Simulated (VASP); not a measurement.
# ZrIn (P4/mmm) in VASP: vibrations by perturbation theory with PBEsol

Aim: the vibrations by perturbation theory of ZrIn with PBEsol.

Everything below comes from runs of VASP 6.6.1. Logs are shortened: lines on timing, memory, paths and dates and some standing lists are left out, and cuts for length are marked.

### 1 The cell of the first run

Symmetry: P4/mmm, No. 123, tetragonal system. The conventional cell has a = 3.141 Å, b = 3.141 Å, c = 4.454 Å, α = 90.00°, β = 90.00°, γ = 90.00°. Within 4.1 Å of Zr (site symmetry 4/mmm) lie 4 Zr at 3.14 Å and 8 In at 3.15 Å. In (site symmetry 4/mmm) has 4 In at 3.14 Å and 8 Zr at 3.15 Å within 4.1 Å.

### 2 Vibrations by perturbation theory, PBEsol

INCAR

```
SYSTEM = ZrIn
PREC = Accurate
ENCUT = 500
EDIFF = 1E-8
ISMEAR = -1
SIGMA = 0.05
LREAL = .False.
LASPH = .True.
NELM = 120
ALGO = Normal
ISIF = 2
LWAVE = .False.
LCHARG = .False.
GGA = PS
NBANDS = 20
IBRION = 8
NSW = 1
GGA_COMPAT = .False.
```

KPOINTS

```
regular mesh
0
Gamma
  10 10 6
  0 0 0
```

POSCAR

```
ZrIn
1.0
    3.1406500000      0.0000000000      0.0000000000
    0.0000000000      3.1406500000      0.0000000000
    0.0000000000      0.0000000000      4.4541000000
Zr In
1 1
Direct
    0.0000000000      0.0000000000      0.0000000000
    0.5000000000      0.5000000000      0.5000000000
```

Potentials or basis: VASP PAW PBE potentials, release 64 (Zr_sv, In_d).

Started as:

```
$ cat potpaw_PBE.64/Zr_sv/POTCAR potpaw_PBE.64/In_d/POTCAR > POTCAR
$ mpirun -np 1 vasp_std > vasp.out
```

OUTCAR:

```text
SYSTEM = ZrIn
   PREC = Accurate
   ENCUT = 500
   EDIFF = 1E-8
   ISMEAR = -1
   LREAL = .False.
   LASPH = .True.
   NELM = 120
   ISIF = 2
   GGA = PS
   IBRION = 8
   NSW = 1

 ion  position               nearest neighbor table
   1  0.000  0.000  0.000-   2 3.15   2 3.15   2 3.15   2 3.15   2 3.15   2 3.15   2 3.15   2 3.15

   2  0.500  0.500  0.500-   1 3.15   1 3.15   1 3.15   1 3.15   1 3.15   1 3.15   1 3.15   1 3.15

  LATTYP: Found a simple tetragonal cell.
 ALAT       =     3.1406500000
 C/A-ratio  =     1.4182096063

  Lattice vectors:

 A1 = (   3.1406500000,   0.0000000000,   0.0000000000)
 A2 = (   0.0000000000,   3.1406500000,   0.0000000000)
 A3 = (   0.0000000000,   0.0000000000,   4.4541000000)

Analysis of symmetry for initial positions (statically):
=====================================================================
 Subroutine PRICEL returns:
 Original cell was already a primitive cell.

 Routine SETGRP: Setting up the symmetry group for a
 simple tetragonal supercell.

 Subroutine GETGRP returns: Found 16 space group operations
 (whereof 16 operations were pure point group operations)
 out of a pool of 16 trial point group operations.

The static configuration has the point symmetry D_4h.

Analysis of symmetry for dynamics (positions and initial velocities):
=====================================================================
 Subroutine PRICEL returns:
 Original cell was already a primitive cell.

 Routine SETGRP: Setting up the symmetry group for a
 simple tetragonal supercell.

 Subroutine GETGRP returns: Found 16 space group operations
 (whereof 16 operations were pure point group operations)
 out of a pool of 16 trial point group operations.

The dynamic configuration has the point symmetry D_4h.

 Subroutine INISYM returns: Found 16 space group operations
 (whereof 16 operations are pure point group operations),
 and found     1 'primitive' translations

----------------------------------------------------------------------------------------

[... 713 lines left out ...]
 VOLUME and BASIS-vectors are now :
 -----------------------------------------------------------------------------
  energy-cutoff  :      500.00
  volume of cell :       43.93
      direct lattice vectors                 reciprocal lattice vectors
     3.140650000  0.000000000  0.000000000     0.318405426  0.000000000  0.000000000
     0.000000000  3.140650000  0.000000000     0.000000000  0.318405426  0.000000000
     0.000000000  0.000000000  4.454100000     0.000000000  0.000000000  0.224512247

 POSITION                                       TOTAL-FORCE (eV/Angst)
 -----------------------------------------------------------------------------------
      0.00000      0.00000      0.00000         0.000000      0.000000      0.000000
      1.57032      1.57032      2.22705         0.000000      0.000000      0.000000
 -----------------------------------------------------------------------------------
    total drift:                                0.000000      0.000000     -0.000000

  FREE ENERGIE OF THE ION-ELECTRON SYSTEM (eV)
  ---------------------------------------------------
  free  energy   TOTEN  =       -12.8431277233 eV

  energy  without entropy=      -12.8339180156  energy(sigma->0) =      -12.83852287

[... ionic steps 2 to 3 ...]

--------------------------------------- Ionic step        4  -------------------------------------------

------------------------ aborting loop because EDIFF is reached ----------------------------------------
[... 11 lines left out ...]
[... ionic steps 8 to 8 ...]

--------------------------------------- Ionic step        9  -------------------------------------------

 Free energy of the ion-electron system (eV)
  ---------------------------------------------------
  ---------------------------------------------------
  free energy    TOTEN  =        -0.24426566 eV

  energy without entropy =       -0.24426565

------------------------ aborting loop because EDIFF is reached ----------------------------------------

 INTERNAL STRAIN TENSOR  FOR ION    2  DIRECTION 3   (eV/Angst):
 -----------------------------------------------------------------------------
    -0.00126  0.00000  0.00000
     0.00000 -0.00126 -0.00000
     0.00000  0.00000  0.00422

 INTERNAL STRAIN TENSOR FOR ION    2 for displacements in x,y,z  (eV/Angst):
          X           Y           Z          XY          YZ          ZX
  --------------------------------------------------------------------------------
  x     0.00000     0.00000     0.00000     0.00000     0.00000     0.00000
  y     0.00000     0.00000     0.00000     0.00000     0.00000     0.00000
  z     0.00000     0.00000     0.00000     0.00000     0.00000     0.00000

 SECOND DERIVATIVES (NOT SYMMETRIZED)
 ------------------------------------
               1X          1Y          1Z          2X          2Y          2Z
  1X    -3.040445    0.000000    0.000000    3.040445    0.000000    0.000000
  1Y     0.000000   -3.040445    0.000000    0.000000    3.040445    0.000000
  1Z     0.000000    0.000000   -6.269573    0.000000    0.000000    6.269573
  2X     3.050393    0.000000    0.000000   -3.050393    0.000000    0.000000
  2Y     0.000000    3.050393    0.000000    0.000000   -3.050393    0.000000
  2Z     0.000000   -0.000000    6.281328   -0.000000    0.000000   -6.281328

 Eigenvectors and eigenvalues of the dynamical matrix
 ----------------------------------------------------

   1 f  =    5.492456 THz    34.510120 2PiTHz  183.208616 cm-1    22.714963 meV
             X         Y         Z           dx          dy          dz
      0.000000  0.000000  0.000000     0.000000   -0.000000    0.746189
      1.570325  1.570325  2.227050    -0.000000    0.000000   -0.665735
[... 21 lines left out ...]
   6 f/i=    0.003104 THz     0.019505 2PiTHz    0.103549 cm-1     0.012838 meV
             X         Y         Z           dx          dy          dz
      0.000000  0.000000  0.000000     0.655412    0.118247    0.000000
      1.570325  1.570325  2.227050     0.734106    0.132444    0.000000

--------------------------------------------------------------------------------------------------------

 ELASTIC MODULI CONTR FROM IONIC RELAXATION (kBar)
 Direction    XX          YY          ZZ          XY          YZ          ZX
 --------------------------------------------------------------------------------
 XX           0.0000      0.0000      0.0000      0.0000      0.0000      0.0000
 YY           0.0000      0.0000      0.0000      0.0000      0.0000      0.0000
 ZZ           0.0000      0.0000      0.0000      0.0000      0.0000      0.0000
 XY           0.0000      0.0000      0.0000      0.0000      0.0000      0.0000
 YZ           0.0000      0.0000      0.0000      0.0000      0.0000      0.0000
 ZX           0.0000      0.0000      0.0000      0.0000      0.0000      0.0000
 --------------------------------------------------------------------------------
```

Wall time 7.7 min (1 thread of Intel Xeon Platinum 8375C at 2.90GHz (Ice Lake), shared host); peak memory 0.47 GiB.

What came out:

```yaml
Highest_phonon_frequency_at_Γ: 183 cm⁻¹
```

Phonon frequencies in cm⁻¹ (negative: imaginary):
```
              q point        frequencies
(0.000, 0.000, 0.000)  0 0 0 128 128 183
```

Caveat: the cell stands under pressure or tension, which shifts response properties; spin-orbit coupling is left out, which moves the levels of the heavy elements.
